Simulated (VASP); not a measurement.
# LaSb in VASP: further runs

LaSb is run at these levels: PBEsol; tasks: single point.

All numbers are computed with VASP 6.6.1; they aren't measurements. Logs are shortened: lines on timing, memory, paths and dates and some standing lists are left out, and cuts for length are marked.

## Step 1: The cell of the first run

The structure is cubic, space group Fm-3m (No. 225). The conventional cell has a = 6.490 Å, b = 6.490 Å, c = 6.490 Å, α = 90.00°, β = 90.00°, γ = 90.00°. La (site symmetry m-3m) has 6 Sb at 3.25 Å within 4.3 Å. Within 4.3 Å of Sb (site symmetry m-3m) lie 6 La at 3.25 Å.

## Step 2: Single point, PBEsol

Input file INCAR:

```
ALGO = Normal
EDIFF = 1E-6
ENCUT = 500
GGA = PS
GGA_COMPAT = False
ISIF = 2
ISMEAR = -1
LASPH = True
LCHARG = True
LELF = True
LMAXMIX = 6
LREAL = False
LVHAR = True
LWAVE = False
NBANDS = 15
NELM = 200
PREC = Accurate
SIGMA = 0.1
```

Input file KPOINTS:

```
k-points
0
Gamma
  9 9 9
```

Input file POSCAR:

```
LaSb
1.0
    0.0000000000      3.2450000000      3.2450000000
    3.2450000000      0.0000000000      3.2450000000
    3.2450000000      3.2450000000      0.0000000000
La Sb
1 1
Direct
    0.0000000000      0.0000000000      0.0000000000
    0.5000000000      0.5000000000      0.5000000000
```

Potentials or basis: VASP PAW PBE potentials, release 64 (La, Sb).

Run with:

```bash
$ cat potpaw_PBE.64/La/POTCAR potpaw_PBE.64/Sb/POTCAR > POTCAR
$ mpirun -np 1 vasp_std > vasp.out
```

OUTCAR:

```text
EDIFF = 1E-6
   ENCUT = 500
   GGA = PS
   ISIF = 2
   ISMEAR = -1
   LASPH = True
   LREAL = False
   NELM = 200
   PREC = Accurate

 ion  position               nearest neighbor table
   1  0.000  0.000  0.000-   2 3.25   2 3.25   2 3.25   2 3.25   2 3.25   2 3.25
   2  0.500  0.500  0.500-   1 3.25   1 3.25   1 3.25   1 3.25   1 3.25   1 3.25

  LATTYP: Found a face centered cubic cell.
 ALAT       =     6.4900000000

  Lattice vectors:

 A1 = (   0.0000000000,   3.2450000000,   3.2450000000)
 A2 = (   3.2450000000,   0.0000000000,   3.2450000000)
 A3 = (   3.2450000000,   3.2450000000,   0.0000000000)

Analysis of symmetry for initial positions (statically):
=====================================================================
 Subroutine PRICEL returns:
 Original cell was already a primitive cell.

 Routine SETGRP: Setting up the symmetry group for a
 face centered cubic supercell.

 Subroutine GETGRP returns: Found 48 space group operations
 (whereof 48 operations were pure point group operations)
 out of a pool of 48 trial point group operations.

The static configuration has the point symmetry O_h .

Analysis of symmetry for dynamics (positions and initial velocities):
=====================================================================
 Subroutine PRICEL returns:
 Original cell was already a primitive cell.

 Routine SETGRP: Setting up the symmetry group for a
 face centered cubic supercell.

 Subroutine GETGRP returns: Found 48 space group operations
 (whereof 48 operations were pure point group operations)
 out of a pool of 48 trial point group operations.

The dynamic configuration has the point symmetry O_h .

 Subroutine INISYM returns: Found 48 space group operations
 (whereof 48 operations are pure point group operations),
 and found     1 'primitive' translations

----------------------------------------------------------------------------------------

                                     Primitive cell

  volume of cell :      68.3399

  direct lattice vectors                    reciprocal lattice vectors
     0.000000000  3.245000000  3.245000000    -0.154083205  0.154083205  0.154083205
     3.245000000  0.000000000  3.245000000     0.154083205 -0.154083205  0.154083205
     3.245000000  3.245000000  0.000000000     0.154083205  0.154083205 -0.154083205

  length of vectors
     4.589123010  4.589123010  4.589123010     0.266879940  0.266879940  0.266879940

  position of ions in fractional coordinates (direct lattice)
     0.000000000  0.000000000  0.000000000
     0.500000000  0.500000000  0.500000000

  ion indices of the primitive-cell ions
   primitive index   ion index
                 1           1
                 2           2

----------------------------------------------------------------------------------------

 KPOINTS: k-points

Automatic generation of k-mesh.
 Grid dimensions read from file:
 generate k-points for:    9    9    9

 Generating k-lattice:

  Cartesian coordinates                     Fractional coordinates (reciprocal lattice)
    -0.017120356  0.017120356  0.017120356     0.111111111  0.000000000  0.000000000
     0.017120356 -0.017120356  0.017120356     0.000000000  0.111111111  0.000000000
     0.017120356  0.017120356 -0.017120356     0.000000000  0.000000000  0.111111111

  Length of vectors
     0.029653327  0.029653327  0.029653327

  Shift w.r.t. Gamma in fractional coordinates (k-lattice)
     0.000000000  0.000000000  0.000000000

 Subroutine IBZKPT returns following result:
 ===========================================

 Found     35 irreducible k-points:

 Following reciprocal coordinates:
            Coordinates               Weight
  0.000000  0.000000  0.000000      1.000000
  0.111111  0.000000  0.000000      8.000000
  0.222222  0.000000  0.000000      8.000000
  0.333333  0.000000  0.000000      8.000000
  0.444444  0.000000  0.000000      8.000000
  0.111111  0.111111  0.000000      6.000000
[... 16 lines left out ...]
 -0.333333  0.333333  0.000000     12.000000
  0.444444  0.444444  0.000000      6.000000
 [... further k-points ...]
   k-points           NKPTS =     35   k-points in BZ     NKDIM =     35   number of bands    NBANDS=     15
   number of dos      NEDOS =    301   number of ions     NIONS =      2
   total plane-waves  NPLWV =  46656
   dimension x,y,z NGX =    36 NGY =   36 NGZ =   36
   dimension x,y,z NGXF=    72 NGYF=   72 NGZF=   72
   ions per type =               1   1
   NGX,Y,Z   is equivalent  to a cutoff of  13.04, 13.04, 13.04 a.u.
   NGXF,Y,Z  is equivalent  to a cutoff of  26.08, 26.08, 26.08 a.u.
 SYSTEM =  unknown system
   PREC   = accura    normal or accurate (medium, high low for compatibility)
   ISTART =      0    job   : 0-new  1-cont  2-samecut
   ICHARG =      2    charge: 1-file 2-atom 10-const
   ISPIN  =      1    spin polarized calculation?
   LNONCOLLINEAR =      F non collinear calculations
   LSORBIT =      F    spin-orbit coupling
   LASPH  =      T    aspherical Exc in radial PAW
   ENCUT  =  500.0 eV  36.75 Ry    6.06 a.u.   8.37  8.37  8.37*2*pi/ulx,y,z
   NELM   =    200;   NELMIN=  2; NELMDL= -5     # of ELM steps
   EDIFF  = 0.1E-05   stopping-criterion for ELM
   LREAL  =      F    real-space projection
   EDIFFG = 0.1E-04   stopping-criterion for IOM
   NSW    =      0    number of steps for IOM
   IBRION =     -1    ionic relax: 0-MD 1-quasi-New 2-CG
   NFREE  =      0    steps in history (QN), initial steepest desc. (CG)
   ISIF   =      2    stress and relaxation
   ISYM   =      2    0-nonsym 1-usesym 2-fastsym
   POTIM  = 0.5000    time-step for ionic-motion
   TEBEG  =    0.0;   TEEND  =   0.0 temperature during run
   PSTRESS=    0.0 pullay stress
   NELECT =      16.0000    total number of electrons
   NUPDOWN=      -1.0000    fix difference up-down
   EMIN   =  10.00;   EMAX   =-10.00  energy-range for DOS
   EFERMI =   0.00;   METHOD = LEGACY
   ISMEAR =    -1;   SIGMA  =   0.10  broadening in eV -4-tet -1-fermi 0-gaus
   EFERMI_NEDOS =   21; number of points for ismear=-14 and -15
   IALGO  =     38    algorithm
   IMIX   =      4    mixing-type and parameters
     AMIX     =   0.40;   BMIX     =  1.00
     AMIX_MAG =   1.60;   BMIX_MAG =  1.00
  volume/ion in A,a.u.               =      34.17       230.59
  Fermi-wavevector in a.u.,A,eV,Ry     =   1.008998  1.906729 13.851767  1.018076
  Thomas-Fermi vector in A             =   2.141899
   LORBIT       =      0    0 simple, 1 ext, 2 COOP (PROOUT), +10 PAW based schemes
   GGA     = PS    functional components
   LHFCALC =     F    Hartree Fock is set to
   AEXX    =    0.0000 exact exchange contribution
   IVDW    =     0    specifies the selected vdW correction
   LEPSILON=     F    determine dielectric tensor
   LRPA    =     F    only Hartree local field effects (RPA)
 non-spin polarized calculation
  energy-cutoff  :      500.00
  volume of cell :       68.34
 maximum number of plane-waves:      1807
 NGX is ok and might be reduce to    36
   NGX = 17   NGY = 17   NGZ = 17

 number of electron      15.9999999 magnetization

 Free energy of the ion-electron system (eV)
  ---------------------------------------------------
  ext. energy  EPLUGINS =         0.00000000
  ---------------------------------------------------
  free energy    TOTEN  =       -12.41266075 eV

  energy without entropy =      -12.40137706  energy(sigma->0) =      -12.40701890

 E-fermi :   6.5837     XC(G=0):  -9.5330

 val. band max:        6.5363916555   @ k =   0.3333   0.3333   0.0000
 cond. band min:       6.7980635105   @ k =   0.0000   0.0000   0.0000
 fundamental gap:      0.2616718550
 Fermi energy:         6.5836751605

 k-point     1 :       0.0000    0.0000    0.0000
  band No.  band energies     occupation
      1     -25.9223      2.00000
      2      -9.5394      2.00000
      3      -9.5394      2.00000
      4      -9.5394      2.00000
      5      -2.3837      2.00000
      6       6.7981      0.20981
      7       6.7981      0.20981
      8       6.7981      0.20981
      9       7.8139      0.00001
     10       7.8139      0.00001
     11       7.8139      0.00001
     12       8.5359      0.00000
     13       8.5359      0.00000
     14       8.5936      0.00000
     15       8.9957      0.00000

 k-point     2 :       0.1111    0.0000    0.0000
  band No.  band energies     occupation
      1     -25.9201      2.00000
      2      -9.5830      2.00000
      3      -9.5411      2.00000
      4      -9.5411      2.00000
      5      -2.2504      2.00000
      6       6.1242      1.97999
      7       6.3816      1.76584
      8       6.3816      1.76584
      9       7.8876      0.00000
     10       7.9661      0.00000
     11       7.9661      0.00000
     12       8.7120      0.00000
     13       8.7176      0.00000
     14       8.7176      0.00000
     15       8.9995      0.00000

 k-point     3 :       0.2222    0.0000    0.0000
  band No.  band energies     occupation
      1     -25.9146      2.00000
      2      -9.6895      2.00000
      3      -9.5451      2.00000
      4      -9.5451      2.00000
      5      -1.8953      2.00000
      6       4.9947      2.00000
      7       5.7276      1.99962
      8       5.7276      1.99962
      9       7.9680      0.00000
     10       8.2866      0.00000
     11       8.2866      0.00000
     12       8.8477      0.00000
     13       8.8477      0.00000
     14       8.8625      0.00000
     15       9.0006      0.00000
[... 343 lines left out ...]
 k-point    23 :      -0.3333    0.3333    0.0000
  band No.  band energies     occupation
      1     -25.8987      2.00000
      2      -9.7579      2.00000
      3      -9.7173      2.00000
      4      -9.5880      2.00000
      5      -1.4053      2.00000
      6       4.2525      2.00000
      7       5.1081      2.00000
      8       5.2933      2.00000
      9       8.0885      0.00000
     10       8.6748      0.00000
     11       8.6779      0.00000
     12       8.8266      0.00000
     13       8.8881      0.00000
     14       8.9545      0.00000
     15       8.9843      0.00000

 k-point    24 :       0.4444    0.4444    0.0000
  band No.  band energies     occupation
      1     -25.8977      2.00000
      2      -9.7838      2.00000
      3      -9.6362      2.00000
      4      -9.6362      2.00000
      5      -1.7909      2.00000
      6       4.9351      2.00000
      7       6.2863      1.90278
      8       6.2863      1.90278
      9       6.2984      1.89097
     10       8.7757      0.00000
     11       8.8089      0.00000
     12       8.8531      0.00000
     13       8.8531      0.00000
     14       8.9504      0.00000
     15       9.3300      0.00000

 [... further k-points ...]
[... 5 lines left out ...]
  --------------------------------------------------------------------------------------
  -------------------------------------------------------------------------------------
  Total       -0.4215988     -0.4215988     -0.4215988      0.0000000     -0.0000000      0.0000000
  in kB       -9.8840699     -9.8840699     -9.8840699      0.0000000     -0.0000000      0.0000000
  external PRESSURE =      -9.8840699 kB  Pullay stress =       0.0000000 kB

 VOLUME and BASIS-vectors are now :
 -----------------------------------------------------------------------------
  energy-cutoff  :      500.00
  volume of cell :       68.34
      direct lattice vectors                 reciprocal lattice vectors
     0.000000000  3.245000000  3.245000000    -0.154083205  0.154083205  0.154083205
     3.245000000  0.000000000  3.245000000     0.154083205 -0.154083205  0.154083205
     3.245000000  3.245000000  0.000000000     0.154083205  0.154083205 -0.154083205

 POSITION                                       TOTAL-FORCE (eV/Angst)
 -----------------------------------------------------------------------------------
      0.00000      0.00000      0.00000        -0.000000      0.000000     -0.000000
      3.24500      3.24500      3.24500         0.000000     -0.000000      0.000000
 -----------------------------------------------------------------------------------
    total drift:                                0.000000      0.000000      0.000000

  FREE ENERGIE OF THE ION-ELECTRON SYSTEM (eV)
  ---------------------------------------------------
  free  energy   TOTEN  =       -12.4126607455 eV

  energy  without entropy=      -12.4013770557  energy(sigma->0) =      -12.40701890
```

Wall time 74 s (1 thread of Intel Xeon 8259CL, shared host); peak memory 0.24 GiB.

What came out:

- Free energy: -12.4127 eV
- Pressure: -1.0 GPa
- Band gap on the k mesh: zero (bands 8 and 9 overlap by 0.50 eV)

Levels at points of the mesh, in eV from the Fermi level:
| k point | band 5 | band 6 | band 7 | band 8 | band 9 | band 10 | band 11 | band 12 |
| --- | --- | --- | --- | --- | --- | --- | --- | --- |
| (0.00, 0.00, 0.00) | -8.97 | 0.21 | 0.21 | 0.21 | 1.23 | 1.23 | 1.23 | 1.95 |

Caveat: semilocal functionals underestimate gaps, and a narrow one can read as zero; the PAW data sets were made with another functional, which shifts forces and pressure a little; spin-orbit coupling is left out, which moves the levels of the heavy elements.

## Step 3: Single point, PBEsol

This run uses another cell than the first one, of 33.49 Å³/atom.

Input file INCAR:

```
SYSTEM = LaSb
ALGO = Normal ; EDIFF = 1E-6
ENCUT = 500 ; GGA = PS
GGA_COMPAT = .FALSE. ; ISIF = 2
ISMEAR = -1 ; LASPH = .TRUE.
LCHARG = .FALSE. ; LMAXMIX = 6
LREAL = .FALSE. ; LWAVE = .FALSE.
NBANDS = 15 ; NELM = 200
PREC = Accurate ; SIGMA = 0.1
```

Input file KPOINTS:

```
k-points
0
G
  9 9 9
  0 0 0
```

Input file POSCAR:

```
LaSb
1.0
    0.0000000000      3.2450000000      3.1801000000
    3.2450000000      0.0000000000      3.1801000000
    3.2450000000      3.2450000000      0.0000000000
La Sb
1 1
Direct
    0.0000000000      0.0000000000      0.0000000000
    0.5000000000      0.5000000000      0.5000000000
```

Potentials or basis: VASP PAW PBE potentials, release 64 (La, Sb).

Run with:

```bash
$ cat potpaw_PBE.64/La/POTCAR potpaw_PBE.64/Sb/POTCAR > POTCAR
$ mpirun -np 1 vasp_std > vasp.out
```

It took 2.3 min on 1 thread of Intel Xeon 8259CL, shared host; peak memory 0.27 GiB.

Results (log left out):

| Property | Result |
| --- | --- |
| Free energy | -12.4087 eV |
| Pressure | 0.2 GPa |
| Band gap on the k mesh | zero (bands 8 and 9 overlap by 0.60 eV) |

Stress tensor (GPa, compression positive):
```
-0.72  0.00  0.00
 0.00 -0.72  0.00
 0.00  0.00  2.01
```

Levels at points of the mesh, in eV from the Fermi level:
| k point | band 6 | band 7 | band 8 | band 9 | band 10 | band 11 |
| --- | --- | --- | --- | --- | --- | --- |
| (0.00, 0.00, 0.00) | 0.21 | 0.21 | 0.27 | 1.18 | 1.18 | 1.32 |

Caveat: the PAW data sets were made with another functional, which shifts forces and pressure a little; spin-orbit coupling is left out, which moves the levels of the heavy elements.

## Step 4: Single point, PBEsol

This run uses another cell than the first one, of 33.71 Å³/atom.

Input file INCAR:

```
SYSTEM = LaSb
PREC = Accurate
ENCUT = 500
EDIFF = 1E-6
ISMEAR = -1
SIGMA = 0.1
LREAL = .False.
LASPH = .True.
NELM = 200
ALGO = Normal
ISIF = 2
LWAVE = .False.
LCHARG = .False.
GGA = PS
NBANDS = 15
GGA_COMPAT = .False.
LMAXMIX = 6
```

Input file KPOINTS:

```
regular mesh
0
Gamma
  9 9 9
  0 0 0
```

Input file POSCAR:

```
LaSb
1.0
    0.0000000000      3.2450000000      3.2017333333
    3.2450000000      0.0000000000      3.2017333333
    3.2450000000      3.2450000000      0.0000000000
La Sb
1 1
Direct
    0.0000000000      0.0000000000      0.0000000000
    0.5000000000      0.5000000000      0.5000000000
```

Run with:

```bash
$ cat potpaw_PBE.64/La/POTCAR potpaw_PBE.64/Sb/POTCAR > POTCAR
$ mpirun -np 1 vasp_std > vasp.out
```

Run time: 2.4 min. Hardware: 1 thread of Intel Xeon 8259CL, shared host; peak memory 0.27 GiB.

It converged, with:

| Property | Result |
| --- | --- |
| Free energy | -12.4129 eV |
| Pressure | -0.2 GPa |
| Band gap on the k mesh | zero (bands 8 and 9 overlap by 0.56 eV) |

Stress tensor (GPa, compression positive):
```
-0.81  0.00  0.00
 0.00 -0.81  0.00
 0.00  0.00  0.93
```

Levels at points of the mesh, in eV from the Fermi level:
```csv
k point,band 5,band 6,band 7,band 8,band 9,band 10,band 11,band 12
"(0.00, 0.00, 0.00)",-9.00,0.21,0.21,0.25,1.20,1.20,1.29,1.94
```

Caveat: the PAW data sets were made with another functional, which shifts forces and pressure a little; spin-orbit coupling is left out, which moves the levels of the heavy elements.

## Step 5: Single point, PBEsol

This run uses another cell than the first one, of 33.94 Å³/atom.

Input file INCAR:

```
  ALGO = Normal
  EDIFF = 1E-6
  ENCUT = 500
  GGA = PS
  GGA_COMPAT = False
  ISIF = 2
  ISMEAR = -1
  LASPH = True
  LCHARG = False
  LMAXMIX = 6
  LREAL = False
  LWAVE = False
  NBANDS = 15
  NELM = 200
  PREC = Accurate
  SIGMA = 0.1
```

Input file KPOINTS:

```
k-points
0
Gamma
  9 9 9
```

Input file POSCAR:

```
LaSb
1.0
    0.0000000000      3.2450000000      3.2233666667
    3.2450000000      0.0000000000      3.2233666667
    3.2450000000      3.2450000000      0.0000000000
La Sb
1 1
Direct
    0.0000000000      0.0000000000      0.0000000000
    0.5000000000      0.5000000000      0.5000000000
```

Run with:

```bash
$ cat potpaw_PBE.64/La/POTCAR potpaw_PBE.64/Sb/POTCAR > POTCAR
$ mpirun -np 1 vasp_std > vasp.out
```

Run time: 2.4 min. Hardware: 1 thread of Intel Xeon 8259CL, shared host; peak memory 0.27 GiB.

It converged, with:

```
Free energy            : -12.4141 eV
Pressure               : -0.6 GPa
Band gap on the k mesh : zero (bands 8 and 9 overlap by 0.53 eV)
```

Stress tensor (GPa, compression positive):
```
-0.90  0.00  0.00
 0.00 -0.90  0.00
 0.00  0.00 -0.07
```

Levels at points of the mesh, in eV from the Fermi level:
| k point | band 6 | band 7 | band 8 | band 9 | band 10 | band 11 |
| --- | --- | --- | --- | --- | --- | --- |
| (0.00, 0.00, 0.00) | 0.21 | 0.21 | 0.23 | 1.22 | 1.22 | 1.26 |

Caveat: the PAW data sets were made with another functional, which shifts forces and pressure a little; spin-orbit coupling is left out, which moves the levels of the heavy elements.

## Step 6: The runs side by side

```csv
cell,gap on the mesh (eV),pressure (GPa)
"a = 4.589 Å, angles 60.0°, 2 atoms",none,-1.0
"a = 4.543, b = 4.543, c = 4.589 Å, angles 59.7, 59.7, 60.7°, 2 atoms",none,0.2
"a = 4.559, b = 4.559, c = 4.589 Å, angles 59.8, 59.8, 60.4°, 2 atoms",none,-0.2
"a = 4.574, b = 4.574, c = 4.589 Å, angles 59.9, 59.9, 60.2°, 2 atoms",none,-0.6
```

Alike in all rows: task single point; level PBEsol; potentials or basis VASP PAW PBE potentials, release 64 (La, Sb); no spin polarisation; k mesh 9 × 9 × 9; cutoff (eV) 500; smearing fermi-dirac 0.1 eV.

Caveats: the PAW data sets were made with another functional, which shifts forces and pressure a little; spin-orbit coupling is left out, which moves the levels of the heavy elements; semilocal functionals underestimate gaps, and a narrow one can read as zero (at least some runs).

Total energies depend on the potentials used, so only differences within one code and one set of settings carry meaning.

The gap in the log of VASP goes by the Fermi energy; the results here count the filled bands.